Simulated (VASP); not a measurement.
# LaAl2Si2 (P-3m1) in VASP: further runs

Runs on LaAl2Si2. Level: PBEsol. Tasks: single point, relaxation of cell and atoms.

All numbers are computed with VASP 6.6.1; they aren't measurements. Logs are shortened: lines on timing, memory, paths and dates and some standing lists are left out, and cuts for length are marked.

## Step 1: The cell of the first run

The structure is trigonal, space group P-3m1 (No. 164). The conventional cell has a = 4.235 Å, b = 4.235 Å, c = 7.074 Å, α = 90.00°, β = 90.00°, γ = 120.00°. Al (site symmetry 3m) has 4 Si at 2.53 to 2.55 Å and 3 Al at 3.10 Å within 3.3 Å. Within 4.3 Å of La (site symmetry -3m) lie 6 Si at 3.12 Å and 6 Al at 3.56 Å and 6 La at 4.23 Å. Within 3.3 Å of Si (site symmetry 3m) lie 4 Al at 2.53 to 2.55 Å and 3 La at 3.12 Å.

## Step 2: Single point, PBEsol

Input file INCAR:

```
PREC = Accurate
ENCUT = 500
EDIFF = 1E-6
ISMEAR = 0
SIGMA = 0.1
LREAL = F
LASPH = T
NELM = 200
ALGO = Normal
ISIF = 2
LWAVE = F
LCHARG = T
GGA = PS
LELF = T
LVHAR = T
NBANDS = 20
GGA_COMPAT = F
LMAXMIX = 6
```

Input file KPOINTS:

```
Automatic mesh
0
Gamma
  6 6 4
```

Input file POSCAR:

```
LaAl2Si2
1.0
    4.2348950900      0.0000000000      0.0000000000
   -2.1174475400      3.6675267300      0.0000000000
    0.0000000000      0.0000000000      7.0737302800
Al La Si
2 1 2
Direct
    0.3333333333      0.6666666667      0.6350606200
    0.6666666667      0.3333333333      0.3649393800
    0.0000000000      0.0000000000      0.0000000000
    0.3333333333      0.6666666667      0.2749808000
    0.6666666667      0.3333333333      0.7250192000
```

Potentials or basis: VASP PAW PBE potentials, release 64 (Al, La, Si).

Run with:

```console
> cat potpaw_PBE.64/Al/POTCAR potpaw_PBE.64/La/POTCAR potpaw_PBE.64/Si/POTCAR > POTCAR
> mpirun -np 1 vasp_std > vasp.out
```

OUTCAR:

```text
PREC = Accurate
   ENCUT = 500
   EDIFF = 1E-6
   ISMEAR = 0
   LREAL = F
   LASPH = T
   NELM = 200
   ISIF = 2
   GGA = PS

 ion  position               nearest neighbor table
   1  0.333  0.667  0.635-   5 2.53   5 2.53   5 2.53   4 2.55   2 3.10   2 3.10   2 3.10
   2  0.667  0.333  0.365-   4 2.53   4 2.53   4 2.53   5 2.55   1 3.10   1 3.10   1 3.10
   3  0.000  0.000  0.000-   4 3.12   5 3.12   4 3.12   5 3.12   5 3.12   4 3.12
   4  0.333  0.667  0.275-   2 2.53   2 2.53   2 2.53   1 2.55   3 3.12   3 3.12   3 3.12
   5  0.667  0.333  0.725-   1 2.53   1 2.53   1 2.53   2 2.55   3 3.12   3 3.12   3 3.12

  LATTYP: Found a hexagonal cell.
 ALAT       =     4.2348950900
 C/A-ratio  =     1.6703436873

  Lattice vectors:

 A1 = (   4.2348950900,   0.0000000000,   0.0000000000)
 A2 = (  -2.1174475400,   3.6675267300,   0.0000000000)
 A3 = (   0.0000000000,   0.0000000000,   7.0737302800)

Analysis of symmetry for initial positions (statically):
=====================================================================
 Subroutine PRICEL returns:
 Original cell was already a primitive cell.

 Routine SETGRP: Setting up the symmetry group for a
 hexagonal supercell.

 Subroutine GETGRP returns: Found 12 space group operations
 (whereof 12 operations were pure point group operations)
 out of a pool of 24 trial point group operations.

The static configuration has the point symmetry D_3d.

Analysis of symmetry for dynamics (positions and initial velocities):
=====================================================================
 Subroutine PRICEL returns:
 Original cell was already a primitive cell.

 Routine SETGRP: Setting up the symmetry group for a
 hexagonal supercell.

 Subroutine GETGRP returns: Found 12 space group operations
 (whereof 12 operations were pure point group operations)
 out of a pool of 24 trial point group operations.

The dynamic configuration has the point symmetry D_3d.

 Subroutine INISYM returns: Found 12 space group operations
 (whereof 12 operations are pure point group operations),
 and found     1 'primitive' translations

----------------------------------------------------------------------------------------

                                     Primitive cell

  volume of cell :     109.8663

  direct lattice vectors                    reciprocal lattice vectors
     4.234895090  0.000000000  0.000000000     0.236133358  0.136331658  0.000000000
    -2.117447540  3.667526730  0.000000000     0.000000000  0.272663316  0.000000000
     0.000000000  0.000000000  7.073730280     0.000000000  0.000000000  0.141368127

  length of vectors
     4.234895090  4.234895087  7.073730280     0.272663316  0.272663316  0.141368127

  position of ions in fractional coordinates (direct lattice)
     0.333333333  0.666666667  0.635060620
     0.666666667  0.333333333  0.364939380
     0.000000000  0.000000000  0.000000000
     0.333333333  0.666666667  0.274980800
     0.666666667  0.333333333  0.725019200

  ion indices of the primitive-cell ions
   primitive index   ion index
                 1           1
                 2           2
                 3           3
                 4           4
                 5           5

----------------------------------------------------------------------------------------

 KPOINTS: Automatic mesh

Automatic generation of k-mesh.
 Grid dimensions read from file:
 generate k-points for:    6    6    4

 Generating k-lattice:

  Cartesian coordinates                     Fractional coordinates (reciprocal lattice)
     0.039355560  0.022721943  0.000000000     0.166666667  0.000000000  0.000000000
     0.000000000  0.045443886  0.000000000     0.000000000  0.166666667  0.000000000
     0.000000000  0.000000000  0.035342032     0.000000000  0.000000000  0.250000000

  Length of vectors
     0.045443886  0.045443886  0.035342032

  Shift w.r.t. Gamma in fractional coordinates (k-lattice)
     0.000000000  0.000000000  0.000000000

 Subroutine IBZKPT returns following result:
 ===========================================

 Found     24 irreducible k-points:

 Following reciprocal coordinates:
            Coordinates               Weight
  0.000000  0.000000  0.000000      1.000000
  0.166667  0.000000  0.000000      6.000000
  0.333333  0.000000  0.000000      6.000000
  0.500000  0.000000  0.000000      3.000000
  0.166667  0.166667  0.000000      6.000000
  0.333333  0.166667  0.000000     12.000000
[... 16 lines left out ...]
  0.333333  0.166667  0.500000     12.000000
  0.333333  0.333333  0.500000      2.000000
   k-points           NKPTS =     24   k-points in BZ     NKDIM =     24   number of bands    NBANDS=     20
   number of dos      NEDOS =    301   number of ions     NIONS =      5
   total plane-waves  NPLWV =  55296
   dimension x,y,z NGX =    32 NGY =   32 NGZ =   54
   dimension x,y,z NGXF=    64 NGYF=   64 NGZF=  108
   ions per type =               2   1   2
   NGX,Y,Z   is equivalent  to a cutoff of  12.56, 12.56, 12.69 a.u.
   NGXF,Y,Z  is equivalent  to a cutoff of  25.12, 25.12, 25.38 a.u.
 SYSTEM =  unknown system
   PREC   = accura    normal or accurate (medium, high low for compatibility)
   ISTART =      0    job   : 0-new  1-cont  2-samecut
   ICHARG =      2    charge: 1-file 2-atom 10-const
   ISPIN  =      1    spin polarized calculation?
   LNONCOLLINEAR =      F non collinear calculations
   LSORBIT =      F    spin-orbit coupling
   LASPH  =      T    aspherical Exc in radial PAW
   ENCUT  =  500.0 eV  36.75 Ry    6.06 a.u.   7.72  7.72 12.90*2*pi/ulx,y,z
   NELM   =    200;   NELMIN=  2; NELMDL= -5     # of ELM steps
   EDIFF  = 0.1E-05   stopping-criterion for ELM
   LREAL  =      F    real-space projection
   EDIFFG = 0.1E-04   stopping-criterion for IOM
   NSW    =      0    number of steps for IOM
   IBRION =     -1    ionic relax: 0-MD 1-quasi-New 2-CG
   NFREE  =      0    steps in history (QN), initial steepest desc. (CG)
   ISIF   =      2    stress and relaxation
   ISYM   =      2    0-nonsym 1-usesym 2-fastsym
   POTIM  = 0.5000    time-step for ionic-motion
   TEBEG  =    0.0;   TEEND  =   0.0 temperature during run
   PSTRESS=    0.0 pullay stress
   NELECT =      25.0000    total number of electrons
   NUPDOWN=      -1.0000    fix difference up-down
   EMIN   =  10.00;   EMAX   =-10.00  energy-range for DOS
   EFERMI =   0.00;   METHOD = LEGACY
   ISMEAR =     0;   SIGMA  =   0.10  broadening in eV -4-tet -1-fermi 0-gaus
   EFERMI_NEDOS =   21; number of points for ismear=-14 and -15
   IALGO  =     38    algorithm
   IMIX   =      4    mixing-type and parameters
     AMIX     =   0.40;   BMIX     =  1.00
     AMIX_MAG =   1.60;   BMIX_MAG =  1.00
  volume/ion in A,a.u.               =      21.97       148.28
  Fermi-wavevector in a.u.,A,eV,Ry     =   0.999463  1.888711 13.591215  0.998926
  Thomas-Fermi vector in A             =   2.131755
   LORBIT       =      0    0 simple, 1 ext, 2 COOP (PROOUT), +10 PAW based schemes
   GGA     = PS    functional components
   LHFCALC =     F    Hartree Fock is set to
   AEXX    =    0.0000 exact exchange contribution
   IVDW    =     0    specifies the selected vdW correction
   LEPSILON=     F    determine dielectric tensor
   LRPA    =     F    only Hartree local field effects (RPA)
 non-spin polarized calculation
 Gauss-broadening in eV      SIGMA  =   0.10
  energy-cutoff  :      500.00
  volume of cell :      109.87
 maximum number of plane-waves:      2822
 NGX is ok and might be reduce to    32
   NGX = 15   NGY = 15   NGZ = 25

 number of electron      25.0000001 magnetization

 Free energy of the ion-electron system (eV)
  ---------------------------------------------------
  ext. energy  EPLUGINS =         0.00000000
  ---------------------------------------------------
  free energy    TOTEN  =       -27.12225997 eV

  energy without entropy =      -27.11339593  energy(sigma->0) =      -27.11782795

 E-fermi :   7.2627     XC(G=0):  -9.8277

 val. band max:        7.2304268740   @ k =   0.0000   0.0000   0.0000
 cond. band min:       7.2916230020   @ k =  -0.1667   0.5000   0.2500
 fundamental gap:      0.0611961280
 Fermi energy:         7.2626815648

 k-point     1 :       0.0000    0.0000    0.0000
  band No.  band energies     occupation
      1     -25.5420      2.00000
      2      -9.4772      2.00000
      3      -9.1029      2.00000
      4      -9.1029      2.00000
      5      -3.3827      2.00000
      6      -0.8186      2.00000
[... 12 lines left out ...]
     19       8.7438      0.00000
     20       8.7455      0.00000

 k-point     2 :       0.1667    0.0000    0.0000
  band No.  band energies     occupation
      1     -25.5336      2.00000
      2      -9.4440      2.00000
      3      -9.2283      2.00000
      4      -9.1290      2.00000
      5      -3.0893      2.00000
      6      -0.7425      2.00000
[... 12 lines left out ...]
     19       9.1080      0.00000
     20       9.2287      0.00000

 k-point     3 :       0.3333    0.0000    0.0000
  band No.  band energies     occupation
      1     -25.5169      2.00000
      2      -9.4641      2.00000
      3      -9.3755      2.00000
      4      -9.1805      2.00000
      5      -2.2962      2.00000
      6      -0.6219      2.00000
[... 12 lines left out ...]
     19       9.3124      0.00000
     20       9.3294      0.00000

 k-point     4 :       0.5000    0.0000    0.0000
  band No.  band energies     occupation
      1     -25.5085      2.00000
      2      -9.5744      2.00000
      3      -9.3415      2.00000
      4      -9.2059      2.00000
      5      -1.4897      2.00000
      6      -0.8671      2.00000
[... 429 lines left out ...]
 k-point    23 :       0.3333    0.1667    0.5000
  band No.  band energies     occupation
      1     -25.5085      2.00000
      2      -9.5134      2.00000
      3      -9.3446      2.00000
      4      -9.2707      2.00000
      5      -1.7476      2.00000
      6      -0.5018      2.00000
[... 12 lines left out ...]
     19       9.3524      0.00000
     20       9.4844      0.00000

 k-point    24 :       0.3333    0.3333    0.5000
  band No.  band energies     occupation
      1     -25.5043      2.00000
      2      -9.4289      2.00000
      3      -9.4289      2.00000
      4      -9.3269      2.00000
      5      -1.0267      2.00000
      6      -1.0267      2.00000
[... 12 lines left out ...]
     19       9.3784      0.00000
     20       9.4794      0.00000

------------------------ aborting loop because EDIFF is reached ----------------------------------------

  FORCE on cell =-STRESS in cart. coord.  units (eV):
  Direction    XX          YY          ZZ          XY          YZ          ZX
  --------------------------------------------------------------------------------------
  -------------------------------------------------------------------------------------
  Total       -1.2262850     -1.2262850     -2.0024113     -0.0000000      0.0000000      0.0000000
  in kB      -17.8828839    -17.8828839    -29.2011153     -0.0000000      0.0000000      0.0000000
  external PRESSURE =     -21.6556277 kB  Pullay stress =       0.0000000 kB

 VOLUME and BASIS-vectors are now :
 -----------------------------------------------------------------------------
  energy-cutoff  :      500.00
  volume of cell :      109.87
      direct lattice vectors                 reciprocal lattice vectors
     4.234895090  0.000000000  0.000000000     0.236133358  0.136331658  0.000000000
    -2.117447540  3.667526730  0.000000000     0.000000000  0.272663316  0.000000000
     0.000000000  0.000000000  7.073730280     0.000000000  0.000000000  0.141368127

 POSITION                                       TOTAL-FORCE (eV/Angst)
 -----------------------------------------------------------------------------------
      0.00000      2.44502      4.49225         0.000000     -0.000000      0.077414
      2.11745      1.22251      2.58148        -0.000000      0.000000     -0.077414
      0.00000      0.00000      0.00000        -0.000000      0.000000      0.000000
      0.00000      2.44502      1.94514         0.000000      0.000000     -0.207898
      2.11745      1.22251      5.12859        -0.000000      0.000000      0.207898
 -----------------------------------------------------------------------------------
    total drift:                                0.000000      0.000000     -0.000000

  FREE ENERGIE OF THE ION-ELECTRON SYSTEM (eV)
  ---------------------------------------------------
  free  energy   TOTEN  =       -27.1222599656 eV

  energy  without entropy=      -27.1133959339  energy(sigma->0) =      -27.11782795
```

Run time: 57 s. Hardware: 1 thread of Intel Xeon 8259CL, shared host; peak memory 0.26 GiB.

Results:

```
Free energy            : -27.1223 eV
Pressure               : -2.2 GPa
Largest force          : 0.208 eV/Å
Band gap on the k mesh : zero (an odd number of electrons rules out a gap without spin polarisation)
```

Forces in eV/Å, atoms in the order of the input:
```
Al   0.000  0.000  0.077
Al   0.000  0.000 -0.077
La   0.000  0.000  0.000
Si   0.000  0.000 -0.208
Si   0.000  0.000  0.208
```

Stress tensor (GPa, compression positive):
```
-1.79  0.00  0.00
 0.00 -1.79  0.00
 0.00  0.00 -2.92
```

Caveat: the PAW data sets were made with another functional, which shifts forces and pressure a little; spin-orbit coupling is left out, which moves the levels of the heavy elements.

[end of part 1 of 2]

The gap in the log of VASP goes by the Fermi energy; the results here count the filled bands.